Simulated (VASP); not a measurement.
# How PAW data sets and SCF solver change a VASP run on MgO (Periclase), part 2 of 3

Aim: find what the PAW data sets and SCF solver change for MgO (Periclase), and what they cost. The atoms are off their equilibrium sites, so that forces can be compared too. The series runs use PBEsol. The atoms of the start are displaced at random from the sites of a Fm-3m cell.

VASP 6.6.1, plane waves and PAW; the level of theory is named at each step.

So far. Step 6 (PAW data sets: GW 64: Mg sv GW O GW): With 16 valence electrons the pressure is 0.17 GPa, +0.03 GPa from the first of the series, after 12 cycles in 15 s. Step 7 (PAW data sets: hard 64: Mg O h): With 8 valence electrons the pressure is 0.24 GPa, +0.10 GPa from the first of the series, after 11 cycles in 25 s.

The database entry behind the starting cell differs from later determinations by our own check (about 0.1 % long), so it need not match the best structure at ambient conditions.

## Step 8: PAW data sets: soft 64: Mg O s

This step: PBEsol; plane waves and PAW (Mg, O_s) (VASP 6.6.1).

INCAR reads:

```
SYSTEM = MgO
PREC = Accurate
ENCUT = 400
EDIFF = 1E-06
NELM = 100
ISMEAR = -1
SIGMA = 0.05
LREAL = .FALSE.
ALGO = Normal
GGA = PS
NBANDS = 10
LORBIT = 11
LWAVE = .FALSE.
LCHARG = .FALSE.
KPAR = 2
ISIF = 2
```

POSCAR reads:

```
MgO
1.0
    0.0000000000      2.1085000000      2.1085000000
    2.1085000000      0.0000000000      2.1085000000
    2.1085000000      2.1085000000      0.0000000000
Mg O
1 1
Direct
   -0.0237230000      0.0067780000     -0.0077010000
    0.5106450000      0.4956740000      0.4969120000
```

KPOINTS reads:

```
Automatic mesh
0
Gamma
9 9 9
0 0 0
```

PAW data sets: Mg and O_s (PBE family, release 64).

The run is started by

```bash
> mpirun -np 2 vasp_std
```

Output:

```text
[... set-up lines as in an earlier step ...]
 entering main loop
       N       E                     dE             d eps       ncg     rms          rms(c)
DAV:   1     0.158013307542E+02    0.15801E+02   -0.39867E+03  8642   0.576E+02
DAV:   2    -0.135009263984E+02   -0.29302E+02   -0.28531E+02  7954   0.156E+02
DAV:   3    -0.139076133210E+02   -0.40669E+00   -0.40650E+00  8520   0.178E+01
DAV:   4    -0.139086076873E+02   -0.99437E-03   -0.99434E-03  8014   0.918E-01
[...]
DAV:   9    -0.124837805577E+02    0.19542E-03   -0.17358E-03  8578   0.303E-01    0.127E-01
DAV:  10    -0.124838333684E+02   -0.52811E-04   -0.11009E-04  7596   0.121E-01    0.460E-02
DAV:  11    -0.124838342661E+02   -0.89764E-06   -0.29578E-06  7962   0.133E-02
   1 F= -.12483834E+02 E0= -.12483834E+02  d E =-.456645E-10
```

Elapsed: 7.6 s, on 2 MPI ranks of Intel Xeon 6975P-C (Granite Rapids), shared host; peak memory 0.31 GiB; 14 s of CPU time.

OUTCAR, selected parts (step 8):

```text
  Total       -0.1234337      0.1497844     -0.0321638      0.0077509     -0.0280651      0.0044778
  in kB      -10.5485675     12.8004806     -2.7487007      0.6623847     -2.3984221      0.3826674
  external PRESSURE =      -0.1655959 kB  Pullay stress =       0.0000000 kB

 POSITION                                       TOTAL-FORCE (eV/Angst)
 -----------------------------------------------------------------------------------
      2.10655      4.15074      2.07277        -0.070309      0.455324      0.258537
      2.09287      2.12443      2.12182         0.070309     -0.455324     -0.258537
 -----------------------------------------------------------------------------------
    total drift:                               -0.000010      0.000234      0.000158

  FREE ENERGIE OF THE ION-ELECTRON SYSTEM (eV)
  ---------------------------------------------------
  free  energy   TOTEN  =       -12.4838342661 eV

  energy  without entropy=      -12.4838342660  energy(sigma->0) =      -12.48383427

[... 1 part as in an earlier step ...]

[... 2 further parts left out ...]
[key lines of the parts left out:]
E-fermi :   4.3305
```

With 8 valence electrons the pressure is -0.02 GPa, -0.16 GPa from the first of the series, after 11 cycles in 7.6 s.

## Step 9: The PAW data sets series as a table

This step: convergence of PBEsol results with the datasets; plane waves and PAW (VASP 6.6.1).

This step runs nothing: it gathers the runs above.

Differences are taken from the run with minimal 64: Mg O. Results of the series, by row:

```tsv
setting	status	pressure (GPa)	largest force difference (meV/Å)	gap (eV)	SCF cycles	wall time (s)
minimal 64: Mg O, 520 eV	converged	0.1418	0	4.596	11	9.2
recommended 54: Mg O, 520 eV	converged	0.1418	0	4.596	11	9.2
materialsproject 64: Mg_pv O, 530 eV	converged	0.695	8.853	4.59	11	11.4
semicore 64: Mg_sv O, 650 eV	converged	0.1006	4.462	4.61	12	29
gw 64: Mg_sv_GW O_GW, 560 eV	converged	0.1697	2.504	4.596	12	15.2
hard 64: Mg O_h, 1000 eV	converged	0.2439	1.566	4.598	11	25
soft 64: Mg O_s, 400 eV	converged	-0.01656	0.606	4.596	11	7.6
```

## Step 10: SCF solver: ALGO = Normal

This step: PBEsol; plane waves and PAW (Mg, O) (VASP 6.6.1).

All solvers should reach one answer; they differ in cycles and robustness.

Changes to INCAR since step 8:

```diff
@@ -2,3 +2,3 @@
 PREC = Accurate
-ENCUT = 400
+ENCUT = 520
 EDIFF = 1E-06
```

POSCAR is that of step 8.

KPOINTS is that of step 8.

The projector-augmented-wave data sets are Mg and O (PBE family, release 64).

The run is started by

```bash
> mpirun -np 2 vasp_std
```

Output:

```text
[... set-up lines as in an earlier step ...]
 entering main loop
       N       E                     dE             d eps       ncg     rms          rms(c)
[... 11 cycles as in an earlier step ...]
   1 F= -.12487159E+02 E0= -.12487159E+02  d E =-.478092E-10
```

Run time: 9.2 s. Hardware: 2 MPI ranks; peak memory 0.38 GiB; 18 s of CPU time.

OUTCAR, selected parts (step 10):

```text
   NELECT =       8.0000    total number of electrons

 E-fermi :   4.0256

[... 20 parts as in an earlier step ...]

[... 2 further parts left out ...]
```

This step gave:

```
free energy (TOTEN) : -12.49 eV
Fermi energy        : 4.026 eV
pressure            : 0.1418 GPa
```

The series starts at -6.2436 eV an atom and 0.14 GPa, after 11 cycles in 9.2 s.

## Step 11: SCF solver: ALGO = Fast

Changes to INCAR since step 10:

```diff
@@ -8,3 +8,3 @@
 LREAL = .FALSE.
-ALGO = Normal
+ALGO = Fast
 GGA = PS
```

POSCAR is that of step 10.

KPOINTS is that of step 10.

The run is started by

```bash
> mpirun -np 2 vasp_std
```

Output:

```text
[... set-up lines as in an earlier step ...]
 entering main loop
       N       E                     dE             d eps       ncg     rms          rms(c)
[... 5 cycles as in an earlier step ...]
RMM:   6    -0.125214367372E+02    0.13655E+01   -0.22844E+00  7302   0.109E+01    0.207E+00
RMM:   7    -0.125016094894E+02    0.19827E-01   -0.40871E-02  7787   0.169E+00    0.138E+00
RMM:   8    -0.124911189867E+02    0.10491E-01   -0.37640E-02  7480   0.224E+00    0.428E-01
RMM:   9    -0.124879214987E+02    0.31975E-02   -0.21387E-03  8359   0.396E-01    0.232E-01
RMM:  10    -0.124871432164E+02    0.77828E-03   -0.19862E-03  8604   0.337E-01    0.316E-02
RMM:  11    -0.124871745212E+02   -0.31305E-04   -0.17221E-04  8459   0.116E-01    0.278E-02
RMM:  12    -0.124871605554E+02    0.13966E-04   -0.14443E-05  8229   0.318E-02    0.937E-03
RMM:  13    -0.124871592444E+02    0.13110E-05   -0.47829E-06  8061   0.174E-02    0.372E-04
RMM:  14    -0.124871592580E+02   -0.13659E-07   -0.11164E-07  5217   0.301E-03
   1 F= -.12487159E+02 E0= -.12487159E+02  d E =-.481945E-10
```

The job ended after 12 s (2 MPI ranks; peak memory 0.38 GiB).

Parts of OUTCAR (step 11):

```text
  Total       -0.1140270      0.1598299     -0.0224826      0.0076046     -0.0277841      0.0043713
  in kB       -9.7446804     13.6589694     -1.9213479      0.6498842     -2.3744083      0.3735678
  external PRESSURE =       0.6643137 kB  Pullay stress =       0.0000000 kB

 POSITION                                       TOTAL-FORCE (eV/Angst)
 -----------------------------------------------------------------------------------
      2.10655      4.15074      2.07277        -0.070305      0.454870      0.258421
      2.09287      2.12443      2.12182         0.070305     -0.454870     -0.258421
 -----------------------------------------------------------------------------------
    total drift:                                0.000058      0.000001     -0.000011

  FREE ENERGIE OF THE ION-ELECTRON SYSTEM (eV)
  ---------------------------------------------------
  free  energy   TOTEN  =       -12.4871592580 eV

  energy  without entropy=      -12.4871592580  energy(sigma->0) =      -12.48715926

[... 2 parts as in an earlier step ...]

[... 1 further part left out ...]
[key lines of the parts left out:]
E-fermi :   4.0260
```

Against the first of the series the energy stays within 0.01 meV an atom; the pressure moves by -0.08 GPa, after 14 cycles in 12 s.

## Step 12: SCF solver: ALGO = VeryFast

Changes to INCAR since step 11:

```diff
@@ -8,3 +8,3 @@
 LREAL = .FALSE.
-ALGO = Fast
+ALGO = VeryFast
 GGA = PS
```

POSCAR is that of step 11.

KPOINTS is that of step 11.

The run is started by

```bash
> mpirun -np 2 vasp_std
```

Output:

```text
[... set-up lines as in an earlier step ...]
 entering main loop
       N       E                     dE             d eps       ncg     rms          rms(c)
RMM:   1     0.664528908130E+02    0.66453E+02   -0.21779E+03  3650   0.539E+02
RMM:   2     0.853452314253E+01   -0.57918E+02   -0.51590E+02  3650   0.139E+02
RMM:   3    -0.107818583460E+02   -0.19316E+02   -0.12289E+02  3650   0.766E+01
RMM:   4    -0.136477761071E+02   -0.28659E+01   -0.16659E+01  3650   0.319E+01
[...]
RMM:  18    -0.124871623249E+02   -0.19708E-05   -0.37176E-05  8544   0.501E-02    0.122E-02
RMM:  19    -0.124871592306E+02    0.30943E-05   -0.57084E-06  8537   0.177E-02    0.721E-04
RMM:  20    -0.124871592733E+02   -0.42726E-07   -0.15485E-07  5603   0.377E-03
   1 F= -.12487159E+02 E0= -.12487159E+02  d E =-.108303E-10
```

Run time: 16 s. Hardware: 2 MPI ranks; peak memory 0.38 GiB.

From OUTCAR (step 12):

```text
  Total       -0.1139990      0.1598545     -0.0224561      0.0076022     -0.0277815      0.0043694
  in kB       -9.7422860     13.6610705     -1.9190833      0.6496761     -2.3741915      0.3734073
  external PRESSURE =       0.6665671 kB  Pullay stress =       0.0000000 kB

 POSITION                                       TOTAL-FORCE (eV/Angst)
 -----------------------------------------------------------------------------------
      2.10655      4.15074      2.07277        -0.070304      0.454865      0.258418
      2.09287      2.12443      2.12182         0.070304     -0.454865     -0.258418
 -----------------------------------------------------------------------------------
    total drift:                                0.000058      0.000002     -0.000010

  FREE ENERGIE OF THE ION-ELECTRON SYSTEM (eV)
  ---------------------------------------------------
  free  energy   TOTEN  =       -12.4871592733 eV

  energy  without entropy=      -12.4871592733  energy(sigma->0) =      -12.48715927

[... 2 parts as in an earlier step ...]

[... 1 further part left out ...]
[key lines of the parts left out:]
E-fermi :   4.1041
```

Against the first of the series the energy stays within 0.01 meV an atom; the pressure moves by -0.08 GPa, after 20 cycles in 16 s.

## Step 13: SCF solver: ALGO = All

Changes to INCAR since step 12:

```diff
@@ -8,3 +8,3 @@
 LREAL = .FALSE.
-ALGO = VeryFast
+ALGO = All
 GGA = PS
```

POSCAR is that of step 12.

KPOINTS is that of step 12.

The run is started by

```bash
> mpirun -np 2 vasp_std
```

Output:

```text
[... set-up lines as in an earlier step ...]
 entering main loop
       N       E                     dE             d eps       ncg     rms           ort
DAV:   1     0.119462548024E+02    0.11946E+02   -0.48445E+03  3650   0.789E+02
DAV:   2    -0.133376798765E+02   -0.25284E+02   -0.24516E+02  3650   0.136E+02
DAV:   3    -0.138856735522E+02   -0.54799E+00   -0.54739E+00  3650   0.178E+01
DAV:   4    -0.138869717414E+02   -0.12982E-02   -0.12982E-02  3650   0.980E-01
DAV:   5    -0.138869757394E+02   -0.39980E-05   -0.39980E-05  3650   0.541E-02
SDA:   6    -0.100941216112E+02    0.37929E+01   -0.39980E-05  3650   0.889E+01   0.000E+00
 gam= 0.000 g(H,U,f)=  0.424E+01 0.464E+01 0.214E-12 ort(H,U,f) = 0.000E+00 0.000E+00 0.000E+00
 gam= 0.000 trial= 0.400  step=  0.5046 mean=  0.4000
CGA:   7    -0.123263138848E+02   -0.22322E+01   -0.22422E+01  3650   0.286E+00  -0.118E+00
 gam= 0.032 g(H,U,f)=  0.199E+00 0.864E-01 0.544E-14 ort(H,U,f) =-0.791E+00 0.673E+00 0.439E-13
 gam= 0.032 trial= 0.410  step=  1.0524 mean=  0.4105
[...]
gam= 0.113 trial= 0.475  step=  0.7872 mean=  0.4747
CGA:   9    -0.124864701916E+02   -0.12596E-01   -0.12601E-01  3650   0.172E-02  -0.282E-04
 gam= 0.053 g(H,U,f)=  0.172E-02 0.263E-05 0.983E-16 ort(H,U,f) =-0.274E-04-0.787E-06-0.846E-16
 gam= 0.053 trial= 0.506  step=  0.7367 mean=  0.5059
CGA:  10    -0.124871042717E+02   -0.63408E-03   -0.63358E-03  3650   0.114E-03   0.432E-05
 gam= 0.066 g(H,U,f)=  0.111E-03 0.382E-05 0.377E-16 ort(H,U,f) =-0.569E-05 0.100E-04 0.664E-16
 gam= 0.066 trial= 0.529  step=  0.8679 mean=  0.5290
CGA:  11    -0.124871541811E+02   -0.49909E-04   -0.49780E-04  3650   0.114E-04   0.771E-06
 gam= 0.100 g(H,U,f)=  0.107E-04 0.698E-06 0.135E-16 ort(H,U,f) = 0.156E-05-0.788E-06 0.255E-16
 gam= 0.100 trial= 0.563  step=  0.8107 mean=  0.5629
CGA:  12    -0.124871588369E+02   -0.46558E-05   -0.46651E-05  3650   0.995E-06  -0.761E-07
 gam= 0.087 g(H,U,f)=  0.829E-06 0.166E-06 0.258E-17 ort(H,U,f) =-0.769E-07 0.885E-09 0.694E-17
 gam= 0.087 trial= 0.588  step=  0.7705 mean=  0.5877
CGA:  13    -0.124871592151E+02   -0.37827E-06   -0.38078E-06  3650   0.967E-07  -0.275E-07
 gam= 0.097 g(H,U,f)=  0.703E-07 0.264E-07 0.890E-18 ort(H,U,f) =-0.393E-07 0.119E-07 0.186E-17
 gam= 0.097 trial= 0.606  step=  0.9136 mean=  0.6060
 final diagonalization occupied
   1 F= -.12487159E+02 E0= -.12487159E+02  d E =-.483128E-10
```

Run time: 10 s. Hardware: 2 MPI ranks; peak memory 0.5 GiB.

Parts of OUTCAR (step 13):

```text
  Total       -0.1129470      0.1609066     -0.0214003      0.0076012     -0.0277772      0.0043685
  in kB       -9.6523789     13.7509825     -1.8288554      0.6495940     -2.3738201      0.3733289
  external PRESSURE =       0.7565828 kB  Pullay stress =       0.0000000 kB

 POSITION                                       TOTAL-FORCE (eV/Angst)
 -----------------------------------------------------------------------------------
      2.10655      4.15074      2.07277        -0.070299      0.454838      0.258402
      2.09287      2.12443      2.12182         0.070299     -0.454838     -0.258402
 -----------------------------------------------------------------------------------
    total drift:                                0.000055      0.000014     -0.000001

  FREE ENERGIE OF THE ION-ELECTRON SYSTEM (eV)
  ---------------------------------------------------
  free  energy   TOTEN  =       -12.4871592151 eV

  energy  without entropy=      -12.4871592151  energy(sigma->0) =      -12.48715922

[... 2 parts as in an earlier step ...]

[... 1 further part left out ...]
[key lines of the parts left out:]
E-fermi :   4.0264
```

Against the first of the series the energy stays within 0.01 meV an atom; the pressure moves by -0.07 GPa, after 13 cycles in 10 s.

## Step 14: SCF solver: ALGO = Damped

Changes to INCAR since step 13:

```diff
@@ -8,3 +8,3 @@
 LREAL = .FALSE.
-ALGO = All
+ALGO = Damped
 GGA = PS
```

POSCAR is that of step 13.

KPOINTS is that of step 13.

The run is started by

```bash
> mpirun -np 2 vasp_std
```

Output:

```text
[... set-up lines as in an earlier step ...]
 entering main loop
       N       E                     dE             d eps       ncg     rms           ort
DAV:   1     0.466135625705E+02    0.46614E+02   -0.43684E+03  3650   0.789E+02
DAV:   2    -0.105140759499E+02   -0.57128E+02   -0.54243E+02  3650   0.204E+02
DAV:   3    -0.137506078168E+02   -0.32365E+01   -0.32143E+01  3650   0.516E+01
DAV:   4    -0.138799602160E+02   -0.12935E+00   -0.12864E+00  3650   0.102E+01
[...]
DMP:  20    -0.124871559123E+02    0.94071E-06   -0.36589E-05  3650   0.115E-04  -0.608E-05
DMP:  21    -0.124871584897E+02   -0.25774E-05   -0.15461E-05  3650   0.242E-05   0.379E-05
DMP:  22    -0.124871591305E+02   -0.64079E-06   -0.11690E-07  3650   0.292E-06  -0.689E-06
 final diagonalization occupied
   1 F= -.12487159E+02 E0= -.12487159E+02  d E =-.240154E-10
```

The job ended after 15 s (2 MPI ranks; peak memory 0.5 GiB; 28 s of CPU time).

Parts of OUTCAR (step 14):

```text
  Total       -0.1080248      0.1657957     -0.0165015      0.0075960     -0.0277742      0.0043614
  in kB       -9.2317325     14.1687964     -1.4102099      0.6491500     -2.3735693      0.3727214
  external PRESSURE =       1.1756180 kB  Pullay stress =       0.0000000 kB

 POSITION                                       TOTAL-FORCE (eV/Angst)
 -----------------------------------------------------------------------------------
      2.10655      4.15074      2.07277        -0.070285      0.454772      0.258357
      2.09287      2.12443      2.12182         0.070285     -0.454772     -0.258357
 -----------------------------------------------------------------------------------
    total drift:                                0.000051     -0.000003      0.000002

  FREE ENERGIE OF THE ION-ELECTRON SYSTEM (eV)
  ---------------------------------------------------
  free  energy   TOTEN  =       -12.4871591305 eV

  energy  without entropy=      -12.4871591305  energy(sigma->0) =      -12.48715913

[... 2 parts as in an earlier step ...]

[... 1 further part left out ...]
[key lines of the parts left out:]
E-fermi :   4.0618
```

Against the first of the series the energy stays within 0.01 meV an atom; the pressure moves by -0.02 GPa, after 22 cycles in 15 s.

## Step 15: SCF solver: AMIX = 0.1, BMIX = 0.01

Changes to INCAR since step 14:

```diff
@@ -8,3 +8,3 @@
 LREAL = .FALSE.
-ALGO = Damped
+ALGO = Normal
 GGA = PS
@@ -16 +16,3 @@
 ISIF = 2
+AMIX = 0.1
+BMIX = 0.01
```

POSCAR is that of step 14.

KPOINTS is that of step 14.

The run is started by

```bash
> mpirun -np 2 vasp_std
```

Output:

```text
[... set-up lines as in an earlier step ...]
 entering main loop
       N       E                     dE             d eps       ncg     rms          rms(c)
[... 5 cycles as in an earlier step ...]
DAV:   6    -0.132216099400E+02    0.66537E+00   -0.61130E-01  7582   0.462E+00    0.478E+00
DAV:   7    -0.125117235416E+02    0.70989E+00   -0.41135E+00  7618   0.118E+01    0.190E+00
DAV:   8    -0.125030109557E+02    0.87126E-02   -0.13795E-01  7712   0.284E+00    0.772E-01
DAV:   9    -0.124870639487E+02    0.15947E-01   -0.75458E-02  7570   0.152E+00    0.117E-01
DAV:  10    -0.124871071275E+02   -0.43179E-04   -0.17229E-03  8098   0.375E-01    0.636E-02
DAV:  11    -0.124873959025E+02   -0.28878E-03   -0.16840E-03  7852   0.272E-01    0.132E-01
DAV:  12    -0.124871617612E+02    0.23414E-03   -0.10504E-03  7774   0.220E-01    0.206E-02
DAV:  13    -0.124871585582E+02    0.32030E-05   -0.13861E-05  7718   0.379E-02    0.657E-03
DAV:  14    -0.124871592883E+02   -0.73007E-06   -0.18837E-06  7494   0.130E-02
   1 F= -.12487159E+02 E0= -.12487159E+02  d E =-.480365E-10
```

The job ended after 11 s (2 MPI ranks; peak memory 0.38 GiB; 21 s of CPU time).

From OUTCAR (step 15):

```text
  Total       -0.1093541      0.1646993     -0.0177285      0.0075843     -0.0277171      0.0043626
  in kB       -9.3453319     14.0750992     -1.5150677      0.6481487     -2.3686840      0.3728229
  external PRESSURE =       1.0715665 kB  Pullay stress =       0.0000000 kB

 POSITION                                       TOTAL-FORCE (eV/Angst)
 -----------------------------------------------------------------------------------
      2.10655      4.15074      2.07277        -0.070341      0.455097      0.258548
      2.09287      2.12443      2.12182         0.070341     -0.455097     -0.258548
 -----------------------------------------------------------------------------------
    total drift:                                0.000136     -0.000469     -0.000284

  FREE ENERGIE OF THE ION-ELECTRON SYSTEM (eV)
  ---------------------------------------------------
  free  energy   TOTEN  =       -12.4871592883 eV

  energy  without entropy=      -12.4871592882  energy(sigma->0) =      -12.48715929

[... 2 parts as in an earlier step ...]

[... 1 further part left out ...]
[key lines of the parts left out:]
E-fermi :   4.0258
```

Against the first of the series the energy stays within 0.01 meV an atom; the pressure moves by -0.03 GPa, after 14 cycles in 11 s.

(Part 2 of 3 ends here.)

[Lines on the potential files, build, host, timing and source positions are cut from VASP's logs without a mark.]

[Logs are printed without paths, hosts, clocks, repeated set-up lines and the standing remarks that a program may print on its own settings, such as how far it seeks lower states.]

[Hosts, paths, dates, database ids (printed as entryN), source tags and the programs' standing remarks are cut or masked in the printed files.]

[A measured line is paired with the nearest computed mode of its activity, which favours agreement.]

[In band tables of VASP the shares of atoms and orbitals are scaled to a sum of 1 inside the atoms' spheres.]
